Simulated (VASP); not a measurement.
# GaP (F-43m) in VASP: settings compared

GaP is run at these levels: LDA, PBE0; tasks: single point.

Program: VASP 6.6.1. These are calculated values, not measurements. Logs are shortened: lines on timing, memory, paths and dates and some standing lists are left out, and cuts for length are marked.

**What was measured.**

From “Stacking defects in GaP nanowires: Electronic structure and optical properties”, 2018, arxiv:1810.01194, for a bulk crystal of GaP at 10 K: band gap 2.34 eV (indirect).

How close the calculation comes is told below.

## 1. The cell of the first run

The structure is cubic, space group F-43m (No. 216). Conventional cell: a = 5.451 Å, b = 5.451 Å, c = 5.451 Å, α = 90.00°, β = 90.00°, γ = 90.00°. Within 3.1 Å of Ga (site symmetry -43m) lie 4 P at 2.36 Å. Within 3.1 Å of P (site symmetry -43m) lie 4 Ga at 2.36 Å.

## 2. Single point, LDA

INCAR

```
PREC = Accurate
ENCUT = 520
EDIFF = 1E-6
ISMEAR = 0
SIGMA = 0.01
LREAL = F
LASPH = T
NELM = 60
ALGO = Normal
ISIF = 2
LWAVE = F
LCHARG = F
NBANDS = 16
LUSENCCL = F
```

KPOINTS

```
regular mesh
0
Gamma
  6 6 6
```

POSCAR

```
GaP
1.0
    0.0000000000      2.7252500000      2.7252500000
    2.7252500000      0.0000000000      2.7252500000
    2.7252500000      2.7252500000      0.0000000000
Ga P
1 1
Direct
    0.0000000000      0.0000000000      0.0000000000
    0.2500000000      0.2500000000      0.2500000000
```

Potentials or basis: VASP PAW LDA potentials, release 64 (Ga_d, P).

Command:

```sh
$ cat potpaw_LDA.64/Ga_d/POTCAR potpaw_LDA.64/P/POTCAR > POTCAR
$ mpirun -np 1 vasp_std > vasp.out
```

OUTCAR:

```text
PREC = Accurate
   ENCUT = 520
   EDIFF = 1E-6
   ISMEAR = 0
   LREAL = F
   LASPH = T
   NELM = 60
   ISIF = 2

 ion  position               nearest neighbor table
   1  0.000  0.000  0.000-   2 2.36   2 2.36   2 2.36   2 2.36
   2  0.250  0.250  0.250-   1 2.36   1 2.36   1 2.36   1 2.36

  LATTYP: Found a face centered cubic cell.
 ALAT       =     5.4505000000

  Lattice vectors:

 A1 = (   0.0000000000,   2.7252500000,   2.7252500000)
 A2 = (   2.7252500000,   0.0000000000,   2.7252500000)
 A3 = (   2.7252500000,   2.7252500000,   0.0000000000)

Analysis of symmetry for initial positions (statically):
=====================================================================
 Subroutine PRICEL returns:
 Original cell was already a primitive cell.

 Routine SETGRP: Setting up the symmetry group for a
 face centered cubic supercell.

 Subroutine GETGRP returns: Found 24 space group operations
 (whereof 24 operations were pure point group operations)
 out of a pool of 48 trial point group operations.

The static configuration has the point symmetry T_d .

Analysis of symmetry for dynamics (positions and initial velocities):
=====================================================================
 Subroutine PRICEL returns:
 Original cell was already a primitive cell.

 Routine SETGRP: Setting up the symmetry group for a
 face centered cubic supercell.

 Subroutine GETGRP returns: Found 24 space group operations
 (whereof 24 operations were pure point group operations)
 out of a pool of 48 trial point group operations.

The dynamic configuration has the point symmetry T_d .

 Subroutine INISYM returns: Found 24 space group operations
 (whereof 24 operations are pure point group operations),
 and found     1 'primitive' translations

----------------------------------------------------------------------------------------

                                     Primitive cell

  volume of cell :      40.4808

  direct lattice vectors                    reciprocal lattice vectors
     0.000000000  2.725250000  2.725250000    -0.183469406  0.183469406  0.183469406
     2.725250000  0.000000000  2.725250000     0.183469406 -0.183469406  0.183469406
     2.725250000  2.725250000  0.000000000     0.183469406  0.183469406 -0.183469406

  length of vectors
     3.854085511  3.854085511  3.854085511     0.317778334  0.317778334  0.317778334

  position of ions in fractional coordinates (direct lattice)
     0.000000000  0.000000000  0.000000000
     0.250000000  0.250000000  0.250000000

  ion indices of the primitive-cell ions
   primitive index   ion index
                 1           1
                 2           2

----------------------------------------------------------------------------------------

 KPOINTS: regular mesh

Automatic generation of k-mesh.
 Grid dimensions read from file:
 generate k-points for:    6    6    6

 Generating k-lattice:

  Cartesian coordinates                     Fractional coordinates (reciprocal lattice)
    -0.030578234  0.030578234  0.030578234     0.166666667  0.000000000  0.000000000
     0.030578234 -0.030578234  0.030578234     0.000000000  0.166666667  0.000000000
     0.030578234  0.030578234 -0.030578234     0.000000000  0.000000000  0.166666667

  Length of vectors
     0.052963056  0.052963056  0.052963056

  Shift w.r.t. Gamma in fractional coordinates (k-lattice)
     0.000000000  0.000000000  0.000000000

 Subroutine IBZKPT returns following result:
 ===========================================

 Found     16 irreducible k-points:

 Following reciprocal coordinates:
            Coordinates               Weight
  0.000000  0.000000  0.000000      1.000000
  0.166667  0.000000  0.000000      8.000000
  0.333333  0.000000  0.000000      8.000000
  0.500000  0.000000  0.000000      4.000000
  0.166667  0.166667  0.000000      6.000000
  0.333333  0.166667  0.000000     24.000000
[... 8 lines left out ...]
 -0.333333  0.333333  0.166667     24.000000
 -0.333333  0.500000  0.166667     12.000000
   k-points           NKPTS =     16   k-points in BZ     NKDIM =     16   number of bands    NBANDS=     16
   number of dos      NEDOS =    301   number of ions     NIONS =      2
   total plane-waves  NPLWV =  27000
   dimension x,y,z NGX =    30 NGY =   30 NGZ =   30
   dimension x,y,z NGXF=    60 NGYF=   60 NGZF=   60
   ions per type =               1   1
   NGX,Y,Z   is equivalent  to a cutoff of  12.94, 12.94, 12.94 a.u.
   NGXF,Y,Z  is equivalent  to a cutoff of  25.88, 25.88, 25.88 a.u.
 SYSTEM =  unknown system
   PREC   = accura    normal or accurate (medium, high low for compatibility)
   ISTART =      0    job   : 0-new  1-cont  2-samecut
   ICHARG =      2    charge: 1-file 2-atom 10-const
   ISPIN  =      1    spin polarized calculation?
   LNONCOLLINEAR =      F non collinear calculations
   LSORBIT =      F    spin-orbit coupling
   LASPH  =      T    aspherical Exc in radial PAW
   ENCUT  =  520.0 eV  38.22 Ry    6.18 a.u.   7.17  7.17  7.17*2*pi/ulx,y,z
   NELM   =     60;   NELMIN=  2; NELMDL= -5     # of ELM steps
   EDIFF  = 0.1E-05   stopping-criterion for ELM
   LREAL  =      F    real-space projection
[... 7 lines left out ...]
   TEBEG  =    0.0;   TEEND  =   0.0 temperature during run
   PSTRESS=    0.0 pullay stress
   NELECT =      18.0000    total number of electrons
   NUPDOWN=      -1.0000    fix difference up-down
   EMIN   =  10.00;   EMAX   =-10.00  energy-range for DOS
   EFERMI =   0.00;   METHOD = LEGACY
   ISMEAR =     0;   SIGMA  =   0.01  broadening in eV -4-tet -1-fermi 0-gaus
   EFERMI_NEDOS =   21; number of points for ismear=-14 and -15
   IALGO  =     38    algorithm
   IMIX   =      4    mixing-type and parameters
     AMIX     =   0.40;   BMIX     =  1.00
     AMIX_MAG =   1.60;   BMIX_MAG =  1.00
  volume/ion in A,a.u.               =      20.24       136.59
  Fermi-wavevector in a.u.,A,eV,Ry     =   1.249538  2.361284 21.243377  1.561344
  Thomas-Fermi vector in A             =   2.383574
   LORBIT       =      0    0 simple, 1 ext, 2 COOP (PROOUT), +10 PAW based schemes
   GGA     = CA    functional components
   LHFCALC =     F    Hartree Fock is set to
   AEXX    =    0.0000 exact exchange contribution
   IVDW    =     0    specifies the selected vdW correction
   LEPSILON=     F    determine dielectric tensor
   LRPA    =     F    only Hartree local field effects (RPA)
 non-spin polarized calculation
 Gauss-broadening in eV      SIGMA  =   0.01
  energy-cutoff  :      520.00
  volume of cell :       40.48
 maximum number of plane-waves:      1113
 NGX is ok and might be reduce to    30
   NGX = 15   NGY = 15   NGZ = 15

 number of electron      17.9999989 magnetization

 Free energy of the ion-electron system (eV)
  ---------------------------------------------------
  ext. energy  EPLUGINS =         0.00000000
  ---------------------------------------------------
  free energy    TOTEN  =       -10.42486336 eV

  energy without entropy =      -10.42486336  energy(sigma->0) =      -10.42486336

 E-fermi :   4.6446     XC(G=0): -10.1624

 val. band max:        4.5120194446   @ k =   0.0000   0.0000   0.0000
 cond. band min:       6.0025087423   @ k =   0.5000   0.5000   0.0000
 fundamental gap:      1.4904892978
 Fermi energy:         4.6446353319

 k-point     1 :       0.0000    0.0000    0.0000
  band No.  band energies     occupation
      1     -10.2008      2.00000
      2     -10.2008      2.00000
      3     -10.2008      2.00000
      4     -10.1030      2.00000
      5     -10.1030      2.00000
      6      -7.9992      2.00000
[... 8 lines left out ...]
     15      14.3058      0.00000
     16      14.3058      0.00000

 k-point     2 :       0.1667    0.0000    0.0000
  band No.  band energies     occupation
      1     -10.2215      2.00000
      2     -10.1931      2.00000
      3     -10.1931      2.00000
      4     -10.1029      2.00000
      5     -10.1029      2.00000
      6      -7.6431      2.00000
[... 8 lines left out ...]
     15      13.4356      0.00000
     16      14.2882      0.00000

 k-point     3 :       0.3333    0.0000    0.0000
  band No.  band energies     occupation
      1     -10.2588      2.00000
      2     -10.1808      2.00000
      3     -10.1808      2.00000
      4     -10.0994      2.00000
      5     -10.0994      2.00000
      6      -6.6902      2.00000
[... 8 lines left out ...]
     15      14.1025      0.00000
     16      14.1025      0.00000

 k-point     4 :       0.5000    0.0000    0.0000
  band No.  band energies     occupation
      1     -10.2760      2.00000
      2     -10.1765      2.00000
      3     -10.1765      2.00000
      4     -10.0957      2.00000
      5     -10.0957      2.00000
      6      -5.9139      2.00000
[... 8 lines left out ...]
     15      16.1719      0.00000
     16      16.1719      0.00000

 k-point     5 :       0.1667    0.1667    0.0000
  band No.  band energies     occupation
      1     -10.2348      2.00000
      2     -10.1854      2.00000
      3     -10.1854      2.00000
      4     -10.1103      2.00000
      5     -10.0976      2.00000
      6      -7.5247      2.00000
[... 8 lines left out ...]
     15      14.7397      0.00000
     16      15.1031      0.00000

 k-point     6 :       0.3333    0.1667    0.0000
  band No.  band energies     occupation
      1     -10.2630      2.00000
      2     -10.1745      2.00000
      3     -10.1712      2.00000
      4     -10.1139      2.00000
      5     -10.0932      2.00000
      6      -6.7585      2.00000
[... 8 lines left out ...]
     15      15.2259      0.00000
     16      15.9477      0.00000
[... 115 lines left out ...]
 k-point    13 :       0.5000    0.5000    0.0000
  band No.  band energies     occupation
      1     -10.3116      2.00000
      2     -10.1384      2.00000
      3     -10.1367      2.00000
      4     -10.1367      2.00000
      5     -10.0815      2.00000
      6      -4.9939      2.00000
[... 8 lines left out ...]
     15      16.9453      0.00000
     16      17.4324      0.00000

 k-point    14 :       0.5000    0.3333    0.1667
  band No.  band energies     occupation
      1     -10.2811      2.00000
      2     -10.1673      2.00000
      3     -10.1561      2.00000
      4     -10.1171      2.00000
      5     -10.0923      2.00000
      6      -5.9053      2.00000
[... 8 lines left out ...]
     15      16.1881      0.00000
     16      17.6887      0.00000

 k-point    15 :      -0.3333    0.3333    0.1667
  band No.  band energies     occupation
      1     -10.2866      2.00000
      2     -10.1675      2.00000
      3     -10.1494      2.00000
      4     -10.1138      2.00000
      5     -10.0954      2.00000
      6      -5.2371      2.00000
[... 8 lines left out ...]
     15      16.8643      0.00000
     16      17.1820      0.00000

 k-point    16 :      -0.3333    0.5000    0.1667
  band No.  band energies     occupation
      1     -10.2974      2.00000
      2     -10.1563      2.00000
      3     -10.1416      2.00000
      4     -10.1235      2.00000
      5     -10.0900      2.00000
      6      -4.9230      2.00000
[... 8 lines left out ...]
     15      16.3672      0.00000
     16      18.0615      0.00000

------------------------ aborting loop because EDIFF is reached ----------------------------------------

  FORCE on cell =-STRESS in cart. coord.  units (eV):
  Direction    XX          YY          ZZ          XY          YZ          ZX
  --------------------------------------------------------------------------------------
  -------------------------------------------------------------------------------------
  Total       -0.6714210     -0.6714210     -0.6714210     -0.0000000     -0.0000000     -0.0000000
  in kB      -26.5739727    -26.5739727    -26.5739727     -0.0000000     -0.0000000     -0.0000000
  external PRESSURE =     -26.5739727 kB  Pullay stress =       0.0000000 kB

 VOLUME and BASIS-vectors are now :
 -----------------------------------------------------------------------------
  energy-cutoff  :      520.00
  volume of cell :       40.48
      direct lattice vectors                 reciprocal lattice vectors
     0.000000000  2.725250000  2.725250000    -0.183469406  0.183469406  0.183469406
     2.725250000  0.000000000  2.725250000     0.183469406 -0.183469406  0.183469406
     2.725250000  2.725250000  0.000000000     0.183469406  0.183469406 -0.183469406

 POSITION                                       TOTAL-FORCE (eV/Angst)
 -----------------------------------------------------------------------------------
      0.00000      0.00000      0.00000         0.000000      0.000000      0.000000
      1.36262      1.36262      1.36262        -0.000000     -0.000000     -0.000000
 -----------------------------------------------------------------------------------
    total drift:                                0.000000      0.000000      0.000000

  FREE ENERGIE OF THE ION-ELECTRON SYSTEM (eV)
  ---------------------------------------------------
  free  energy   TOTEN  =       -10.4248633645 eV

  energy  without entropy=      -10.4248633645  energy(sigma->0) =      -10.42486336
```

It took 25 s on 1 × NVIDIA H100 80GB with 1 thread of AMD EPYC 7R13 (Zen 3), shared host; peak memory 1.2 GiB.

What came out:

- Free energy: -10.4249 eV
- Pressure: -2.7 GPa
- Band gap on the k mesh: 1.49 eV (least direct gap 1.63 eV)

Levels at points of the mesh, in eV from the valence-band top:
```tsv
k point	band 7	band 8	band 9	band 10	band 11	band 12
(0.00, 0.00, 0.00)	0.00	0.00	0.00	1.63	3.79	3.79
(0.50, 0.00, 0.00)	-6.71	-1.13	-1.13	1.51	4.63	4.63
(0.50, 0.50, 0.00)	-6.84	-2.71	-2.71	1.49	1.68	10.45
```

## 3. Single point, PBE0

POSCAR is that of step 2.

INCAR.step1

```
SYSTEM = GaP
  PREC = Accurate
  ENCUT = 520
  EDIFF = 1E-5
  ISMEAR = 0
  SIGMA = 0.01
  LREAL = .False.
  LASPH = .True.
  NELM = 60
  ALGO = Normal
  ISIF = 2
  LWAVE = .True.
  NBANDS = 16
  GGA = PE
  LUSENCCL = .False.
```

INCAR.step2

```
SYSTEM = GaP
  PREC = Accurate
  ENCUT = 520
  EDIFF = 1E-6
  ISMEAR = 0
  SIGMA = 0.01
  LREAL = .False.
  LASPH = .True.
  NELM = 60
  ALGO = Normal
  ISIF = 2
  LWAVE = .False.
  LCHARG = .True.
  GGA = PE
  LHFCALC = .True.
  AEXX = 0.25
  PRECFOCK = Normal
  LELF = .True.
  LVHAR = .True.
  NBANDS = 16
  ISTART = 1
  LUSENCCL = .False.
```

KPOINTS

```
regular mesh
0
Gamma
  6 6 6
  0 0 0
```

Potentials or basis: VASP PAW PBE potentials, release 64 (Ga_d, P).

Command:

```sh
$ cat potpaw_PBE.64/Ga_d/POTCAR potpaw_PBE.64/P/POTCAR > POTCAR
$ cp INCAR.step1 INCAR
$ mpirun -np 1 vasp_std > vasp.out
$ cp INCAR.step2 INCAR
$ mpirun -np 1 vasp_std > vasp.out
```

OUTCAR:

```text
SYSTEM = GaP
   PREC = Accurate
   ENCUT = 520
   EDIFF = 1E-6
   ISMEAR = 0
   LREAL = .False.
   LASPH = .True.
   NELM = 60
   ISIF = 2
   GGA = PE
   LHFCALC = .True.
   AEXX = 0.25
   PRECFOCK = Normal
   ISTART = 1

 ion  position               nearest neighbor table
   1  0.000  0.000  0.000-   2 2.36   2 2.36   2 2.36   2 2.36
   2  0.250  0.250  0.250-   1 2.36   1 2.36   1 2.36   1 2.36

  LATTYP: Found a face centered cubic cell.
 ALAT       =     5.4505000000

  Lattice vectors:

 A1 = (   0.0000000000,   2.7252500000,   2.7252500000)
 A2 = (   2.7252500000,   0.0000000000,   2.7252500000)
 A3 = (   2.7252500000,   2.7252500000,   0.0000000000)

Analysis of symmetry for initial positions (statically):
=====================================================================
 Subroutine PRICEL returns:
 Original cell was already a primitive cell.

 Routine SETGRP: Setting up the symmetry group for a
 face centered cubic supercell.

[... 162 lines left out ...]
  free energy    TOTEN  =       -11.68407829 eV

  energy without entropy =      -11.68407829  energy(sigma->0) =      -11.68407829

 E-fermi :   3.9445     XC(G=0):  -7.7703

 val. band max:        3.8640206333   @ k =   0.0000   0.0000   0.0000
 cond. band min:       6.8417895863   @ k =   0.5000   0.5000   0.0000
 fundamental gap:      2.9777689531
 Fermi energy:         3.9445429649

 k-point     1 :       0.0000    0.0000    0.0000
  band No.  band energies     occupation
      1     -13.2508      2.00000
      2     -13.2508      2.00000
      3     -13.2508      2.00000
      4     -13.1494      2.00000
      5     -13.1494      2.00000
      6     -10.0053      2.00000
[... 281 lines left out ...]
      3     -13.1940      2.00000
      4     -13.1691      2.00000
      5     -13.1382      2.00000
      6      -6.7218      2.00000
[... 8 lines left out ...]
     15      17.9084      0.00000
     16      19.6695      0.00000

------------------------ aborting loop because EDIFF is reached ----------------------------------------

  FORCE on cell =-STRESS in cart. coord.  units (eV):
  Direction    XX          YY          ZZ          XY          YZ          ZX
  --------------------------------------------------------------------------------------
  -------------------------------------------------------------------------------------
  Total        0.0804302      0.0804302      0.0804302      0.0000000      0.0000000     -0.0000000
  in kB        3.1833244      3.1833244      3.1833244      0.0000000      0.0000000     -0.0000000
  external PRESSURE =       3.1833244 kB  Pullay stress =       0.0000000 kB

 VOLUME and BASIS-vectors are now :
 -----------------------------------------------------------------------------
  energy-cutoff  :      520.00
  volume of cell :       40.48
      direct lattice vectors                 reciprocal lattice vectors
     0.000000000  2.725250000  2.725250000    -0.183469406  0.183469406  0.183469406
     2.725250000  0.000000000  2.725250000     0.183469406 -0.183469406  0.183469406
     2.725250000  2.725250000  0.000000000     0.183469406  0.183469406 -0.183469406

 POSITION                                       TOTAL-FORCE (eV/Angst)
 -----------------------------------------------------------------------------------
      0.00000      0.00000      0.00000        -0.000000     -0.000000      0.000000
      1.36262      1.36262      1.36262         0.000000      0.000000     -0.000000
 -----------------------------------------------------------------------------------
    total drift:                               -0.000040     -0.000038     -0.000028

  FREE ENERGIE OF THE ION-ELECTRON SYSTEM (eV)
  ---------------------------------------------------
  free  energy   TOTEN  =       -11.6840782883 eV

  energy  without entropy=      -11.6840782883  energy(sigma->0) =      -11.68407829
```

OUTCAR.step1:

```text
SYSTEM = GaP
   PREC = Accurate
   ENCUT = 520
   EDIFF = 1E-5
   ISMEAR = 0
   LREAL = .False.
   LASPH = .True.
[... 515 lines left out ...]
      0.00000      0.00000      0.00000        -0.000000     -0.000000     -0.000000
      1.36262      1.36262      1.36262         0.000000      0.000000      0.000000
 -----------------------------------------------------------------------------------
    total drift:                                0.000002      0.000002      0.000002

  FREE ENERGIE OF THE ION-ELECTRON SYSTEM (eV)
  ---------------------------------------------------
  free  energy   TOTEN  =        -9.1023674319 eV

  energy  without entropy=       -9.1023674319  energy(sigma->0) =       -9.10236743
```

Run time: 43 min. Hardware: 1 × NVIDIA H100 80GB with 1 thread of AMD EPYC 7R13 (Zen 3), shared host; peak memory 1.2 GiB.

What came out:

- Free energy: -11.6841 eV
- Pressure: 0.3 GPa
- Band gap on the k mesh: 2.98 eV (least direct gap 3.47 eV)

Caveat: the PAW data sets were made with another functional, which shifts forces and pressure a little.

## 4. Comparison with measurements

Step 3. A measured gap of GaP is 2.34 eV (indirect; 10 K; quoted in “Stacking defects in GaP nanowires: Electronic structure and optical properties”, 2018, arxiv:1810.01194); the calculated 2.98 eV misses it by +0.64 eV. Spin-orbit coupling on Ga is left out. The value is that of PBE0 on a finite k mesh, which can miss the band edges, without temperature or zero-point motion.
